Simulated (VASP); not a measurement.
# Si (P6_3/mmc) in VASP: single point with PBE

Aim: the single point of Si with PBE.

Program: VASP 6.6.1. These are calculated values, not measurements. Logs are shortened: lines on timing, memory, paths and dates and some standing lists are left out, and cuts for length are marked.

### 1 The cell of the first run

The structure is hexagonal, space group P6_3/mmc (No. 194). The conventional cell has a = 3.831 Å, b = 3.831 Å, c = 6.333 Å, α = 90.00°, β = 90.00°, γ = 120.00°. Within 3.1 Å of Si (site symmetry 3m) lie 4 Si at 2.35 to 2.37 Å.

This isn't the form of Si at room conditions, which is diamond.

### 2 Single point, PBE

Contents of INCAR:

```
PREC     = Accurate       # precision mode
ENCUT    = 520            # plane-wave cutoff, eV
EDIFF    = 1E-7           # SCF threshold, eV
ISMEAR   = 0              # smearing method
SIGMA    = 0.05           # smearing width, eV
LREAL    = False          # projectors in reciprocal space
LASPH    = True           # aspherical terms in the spheres
NELM     = 80             # most SCF steps
ALGO     = Normal         # electronic algorithm
ISIF     = 2              # what is computed and relaxed
LWAVE    = False          # write WAVECAR
LCHARG   = False          # write CHGCAR
GGA      = PE             # functional
NBANDS   = 16             # bands
```

Contents of KPOINTS:

```
Automatic mesh
0
Gamma
  12 12 6
```

Contents of POSCAR:

```
Si
1.0
    3.8313174605      0.0000000000      0.0000000000
   -1.9156587303      3.3180182508      0.0000000000
    0.0000000000      0.0000000000      6.3326220002
Si
4
Direct
    0.3333333333      0.6666666667      0.0630095000
    0.6666666667      0.3333333333      0.5630095000
    0.3333333333      0.6666666667      0.4369905000
    0.6666666667      0.3333333333      0.9369905000
```

Potentials or basis: VASP PAW PBE potentials, release 64 (Si).

Launch:

```
$ cat potpaw_PBE.64/Si/POTCAR > POTCAR
$ mpirun -np 1 vasp_std > vasp.out
```

OUTCAR:

```text
PREC = Accurate
   ENCUT = 520
   EDIFF = 1E-7
   ISMEAR = 0
   LREAL = False
   LASPH = True
   NELM = 80
   ISIF = 2
   GGA = PE

 ion  position               nearest neighbor table
   1  0.333  0.667  0.063-   4 2.35   4 2.35   4 2.35   3 2.37
   2  0.667  0.333  0.563-   3 2.35   3 2.35   3 2.35   4 2.37
   3  0.333  0.667  0.437-   2 2.35   2 2.35   2 2.35   1 2.37
   4  0.667  0.333  0.937-   1 2.35   1 2.35   1 2.35   2 2.37

  LATTYP: Found a hexagonal cell.
 ALAT       =     3.8313174605
 C/A-ratio  =     1.6528575524

  Lattice vectors:

 A1 = (   3.8313174605,   0.0000000000,   0.0000000000)
 A2 = (  -1.9156587303,   3.3180182508,   0.0000000000)
 A3 = (   0.0000000000,   0.0000000000,   6.3326220002)

Analysis of symmetry for initial positions (statically):
=====================================================================
 Subroutine PRICEL returns:
 Original cell was already a primitive cell.

 Routine SETGRP: Setting up the symmetry group for a
 hexagonal supercell.

 Subroutine GETGRP returns: Found 24 space group operations
 (whereof 12 operations were pure point group operations)
 out of a pool of 24 trial point group operations.

The static configuration has the point symmetry D_3d.
 The point group associated with its full space group is D_6h.

Analysis of symmetry for dynamics (positions and initial velocities):
=====================================================================
 Subroutine PRICEL returns:
 Original cell was already a primitive cell.

 Routine SETGRP: Setting up the symmetry group for a
 hexagonal supercell.

 Subroutine GETGRP returns: Found 24 space group operations
 (whereof 12 operations were pure point group operations)
 out of a pool of 24 trial point group operations.

The dynamic configuration has the point symmetry D_3d.
 The point group associated with its full space group is D_6h.

 Subroutine INISYM returns: Found 24 space group operations
 (whereof 12 operations are pure point group operations),
 and found     1 'primitive' translations

----------------------------------------------------------------------------------------

                                     Primitive cell

  volume of cell :      80.5027

  direct lattice vectors                    reciprocal lattice vectors
     3.831317461  0.000000000  0.000000000     0.261006823  0.150692360  0.000000000
    -1.915658730  3.318018251  0.000000000     0.000000000  0.301384720  0.000000000
     0.000000000  0.000000000  6.332622000     0.000000000  0.000000000  0.157912473

  length of vectors
     3.831317461  3.831317461  6.332622000     0.301384720  0.301384720  0.157912473

  position of ions in fractional coordinates (direct lattice)
     0.333333333  0.666666667  0.063009500
     0.666666667  0.333333333  0.563009500
     0.333333333  0.666666667  0.436990500
     0.666666667  0.333333333  0.936990500

  ion indices of the primitive-cell ions
   primitive index   ion index
                 1           1
                 2           2
                 3           3
                 4           4

----------------------------------------------------------------------------------------

 KPOINTS: Automatic mesh

Automatic generation of k-mesh.
 Grid dimensions read from file:
 generate k-points for:   12   12    6

 Generating k-lattice:

  Cartesian coordinates                     Fractional coordinates (reciprocal lattice)
     0.021750569  0.012557697  0.000000000     0.083333333  0.000000000  0.000000000
     0.000000000  0.025115393  0.000000000     0.000000000  0.083333333  0.000000000
     0.000000000  0.000000000  0.026318745     0.000000000  0.000000000  0.166666667

  Length of vectors
     0.025115393  0.025115393  0.026318745

  Shift w.r.t. Gamma in fractional coordinates (k-lattice)
     0.000000000  0.000000000  0.000000000

 Subroutine IBZKPT returns following result:
 ===========================================

 Found     76 irreducible k-points:

 Following reciprocal coordinates:
            Coordinates               Weight
  0.000000  0.000000  0.000000      1.000000
  0.083333  0.000000  0.000000      6.000000
  0.166667  0.000000  0.000000      6.000000
  0.250000  0.000000  0.000000      6.000000
  0.333333  0.000000  0.000000      6.000000
  0.416667  0.000000  0.000000      6.000000
[... 16 lines left out ...]
  0.250000  0.000000  0.166667     12.000000
  0.333333  0.000000  0.166667     12.000000
 [... further k-points ...]
   k-points           NKPTS =     76   k-points in BZ     NKDIM =     76   number of bands    NBANDS=     16
   number of dos      NEDOS =    301   number of ions     NIONS =      4
   total plane-waves  NPLWV =  37632
   dimension x,y,z NGX =    28 NGY =   28 NGZ =   48
   dimension x,y,z NGXF=    56 NGYF=   56 NGZF=   96
   ions per type =               4
   NGX,Y,Z   is equivalent  to a cutoff of  12.15, 12.15, 12.60 a.u.
   NGXF,Y,Z  is equivalent  to a cutoff of  24.30, 24.30, 25.20 a.u.
 SYSTEM =  unknown system
   PREC   = accura    normal or accurate (medium, high low for compatibility)
   ISTART =      0    job   : 0-new  1-cont  2-samecut
   ICHARG =      2    charge: 1-file 2-atom 10-const
   ISPIN  =      1    spin polarized calculation?
   LNONCOLLINEAR =      F non collinear calculations
   LSORBIT =      F    spin-orbit coupling
   LASPH  =      T    aspherical Exc in radial PAW
   ENCUT  =  520.0 eV  38.22 Ry    6.18 a.u.   7.12  7.12 11.77*2*pi/ulx,y,z
   NELM   =     80;   NELMIN=  2; NELMDL= -5     # of ELM steps
   EDIFF  = 0.1E-06   stopping-criterion for ELM
   LREAL  =      F    real-space projection
   EDIFFG = 0.1E-05   stopping-criterion for IOM
   NSW    =      0    number of steps for IOM
   IBRION =     -1    ionic relax: 0-MD 1-quasi-New 2-CG
   NFREE  =      0    steps in history (QN), initial steepest desc. (CG)
   ISIF   =      2    stress and relaxation
   ISYM   =      2    0-nonsym 1-usesym 2-fastsym
   POTIM  = 0.5000    time-step for ionic-motion
   TEBEG  =    0.0;   TEEND  =   0.0 temperature during run
   PSTRESS=    0.0 pullay stress
   NELECT =      16.0000    total number of electrons
   NUPDOWN=      -1.0000    fix difference up-down
   EMIN   =  10.00;   EMAX   =-10.00  energy-range for DOS
   EFERMI =   0.00;   METHOD = LEGACY
   ISMEAR =     0;   SIGMA  =   0.05  broadening in eV -4-tet -1-fermi 0-gaus
   EFERMI_NEDOS =   21; number of points for ismear=-14 and -15
   IALGO  =     38    algorithm
   IMIX   =      4    mixing-type and parameters
     AMIX     =   0.40;   BMIX     =  1.00
     AMIX_MAG =   1.60;   BMIX_MAG =  1.00
  volume/ion in A,a.u.               =      20.13       135.81
  Fermi-wavevector in a.u.,A,eV,Ry     =   0.955384  1.805414 12.418837  0.912759
  Thomas-Fermi vector in A             =   2.084217
   LORBIT       =      0    0 simple, 1 ext, 2 COOP (PROOUT), +10 PAW based schemes
   GGA     = PE    functional components
   LHFCALC =     F    Hartree Fock is set to
   AEXX    =    0.0000 exact exchange contribution
   IVDW    =     0    specifies the selected vdW correction
   LEPSILON=     F    determine dielectric tensor
   LRPA    =     F    only Hartree local field effects (RPA)
 non-spin polarized calculation
 Gauss-broadening in eV      SIGMA  =   0.05
  energy-cutoff  :      520.00
  volume of cell :       80.50
 maximum number of plane-waves:      2208
   NGX = 15   NGY = 15   NGZ = 23

 number of electron      15.9999999 magnetization

 Free energy of the ion-electron system (eV)
  ---------------------------------------------------
  ext. energy  EPLUGINS =         0.00000000
  ---------------------------------------------------
  free energy    TOTEN  =       -21.65017674 eV

  energy without entropy =      -21.65017674  energy(sigma->0) =      -21.65017674

 E-fermi :   6.2373     XC(G=0):  -9.3842

 val. band max:        6.0278442942   @ k =   0.0000   0.0000   0.0000
 cond. band min:       6.4468007300   @ k =   0.5000   0.0000   0.0000
 fundamental gap:      0.4189564357
 Fermi energy:         6.2372943875

 k-point     1 :       0.0000    0.0000    0.0000
  band No.  band energies     occupation
      1      -6.1630      2.00000
      2      -3.8792      2.00000
      3      -1.1853      2.00000
      4       4.5107      2.00000
      5       4.5107      2.00000
      6       5.6754      2.00000
[... 8 lines left out ...]
     15      10.1989      0.00000
     16      11.9530      0.00000

 k-point     2 :       0.0833    0.0000    0.0000
  band No.  band energies     occupation
      1      -6.0821      2.00000
      2      -3.7966      2.00000
      3      -1.1421      2.00000
      4       3.8231      2.00000
      5       4.3412      2.00000
      6       5.4058      2.00000
[... 8 lines left out ...]
     15      10.5098      0.00000
     16      11.4464      0.00000

 k-point     3 :       0.1667    0.0000    0.0000
  band No.  band energies     occupation
      1      -5.8416      2.00000
      2      -3.5505      2.00000
      3      -1.0401      2.00000
      4       2.6398      2.00000
      5       3.9653      2.00000
      6       4.1797      2.00000
[... 8 lines left out ...]
     15      11.3292      0.00000
     16      11.7334      0.00000

 k-point     4 :       0.2500    0.0000    0.0000
  band No.  band energies     occupation
      1      -5.4491      2.00000
      2      -3.1474      2.00000
      3      -1.0047      2.00000
      4       1.6104      2.00000
      5       2.8696      2.00000
      6       3.5689      2.00000
[... 8 lines left out ...]
     15      12.0791      0.00000
     16      12.4780      0.00000

 k-point     5 :       0.3333    0.0000    0.0000
  band No.  band energies     occupation
      1      -4.9247      2.00000
      2      -2.6043      2.00000
      3      -1.3236      2.00000
      4       1.1308      2.00000
      5       1.6354      2.00000
      6       3.2489      2.00000
[... 8 lines left out ...]
     15      13.0189      0.00000
     16      13.1322      0.00000

 k-point     6 :       0.4167    0.0000    0.0000
  band No.  band energies     occupation
      1      -4.3341      2.00000
      2      -1.9896      2.00000
      3      -1.9820      2.00000
      4       0.5859      2.00000
      5       1.2206      2.00000
      6       3.0461      2.00000
[... 8 lines left out ...]
     15      12.5426      0.00000
     16      13.9712      0.00000
[... 267 lines left out ...]
 k-point    21 :       0.0833    0.0000    0.1667
  band No.  band energies     occupation
      1      -5.9924      2.00000
      2      -4.1211      2.00000
      3      -0.6523      2.00000
      4       3.9013      2.00000
      5       4.4118      2.00000
      6       4.6436      2.00000
[... 8 lines left out ...]
     15      10.3806      0.00000
     16      11.8216      0.00000

 k-point    22 :       0.1667    0.0000    0.1667
  band No.  band energies     occupation
      1      -5.7522      2.00000
      2      -3.8803      2.00000
      3      -0.5604      2.00000
      4       2.7364      2.00000
      5       3.7633      2.00000
      6       4.0374      2.00000
[... 8 lines left out ...]
     15      11.1822      0.00000
     16      11.6617      0.00000

 k-point    23 :       0.2500    0.0000    0.1667
  band No.  band energies     occupation
      1      -5.3603      2.00000
      2      -3.4892      2.00000
      3      -0.5707      2.00000
      4       1.7626      2.00000
      5       2.5369      2.00000
      6       3.6422      2.00000
[... 8 lines left out ...]
     15      12.1241      0.00000
     16      12.3523      0.00000

 k-point    24 :       0.3333    0.0000    0.1667
  band No.  band energies     occupation
      1      -4.8372      2.00000
      2      -2.9777      2.00000
      3      -0.9873      2.00000
      4       1.3112      2.00000
      5       1.4333      2.00000
      6       3.3229      2.00000
[... 8 lines left out ...]
     15      13.1704      0.00000
     16      13.1983      0.00000

 [... further k-points ...]
[... 5 lines left out ...]
  --------------------------------------------------------------------------------------
  -------------------------------------------------------------------------------------
  Total        0.6695507      0.6695507      0.6998812     -0.0000000     -0.0000000      0.0000000
  in kB       13.3255014     13.3255014     13.9291440     -0.0000000     -0.0000000      0.0000000
  external PRESSURE =      13.5267156 kB  Pullay stress =       0.0000000 kB

 VOLUME and BASIS-vectors are now :
 -----------------------------------------------------------------------------
  energy-cutoff  :      520.00
  volume of cell :       80.50
      direct lattice vectors                 reciprocal lattice vectors
     3.831317461  0.000000000  0.000000000     0.261006823  0.150692360  0.000000000
    -1.915658730  3.318018251  0.000000000     0.000000000  0.301384720  0.000000000
     0.000000000  0.000000000  6.332622000     0.000000000  0.000000000  0.157912473

 POSITION                                       TOTAL-FORCE (eV/Angst)
 -----------------------------------------------------------------------------------
     -0.00000      2.21201      0.39902        -0.000000     -0.000000     -0.005367
      1.91566      1.10601      3.56533         0.000000      0.000000     -0.005367
     -0.00000      2.21201      2.76730        -0.000000     -0.000000      0.005367
      1.91566      1.10601      5.93361         0.000000      0.000000      0.005367
 -----------------------------------------------------------------------------------
    total drift:                                0.000000     -0.000000      0.000000

  FREE ENERGIE OF THE ION-ELECTRON SYSTEM (eV)
  ---------------------------------------------------
  free  energy   TOTEN  =       -21.6501767381 eV

  energy  without entropy=      -21.6501767381  energy(sigma->0) =      -21.65017674
```

Run time: 3.5 min. Hardware: 1 thread of Intel Xeon 8259CL, shared host; peak memory 0.22 GiB.

Results:

```yaml
Free_energy: -21.6502 eV
Pressure: 1.4 GPa
Largest_force: 0.005 eV/Å
Band_gap_on_the_k_mesh: 0.42 eV (least direct gap 1.03 eV)
```

Forces in eV/Å, atoms in the order of the input:
```
Si   0.000  0.000 -0.005
Si   0.000  0.000 -0.005
Si   0.000  0.000  0.005
Si   0.000  0.000  0.005
```
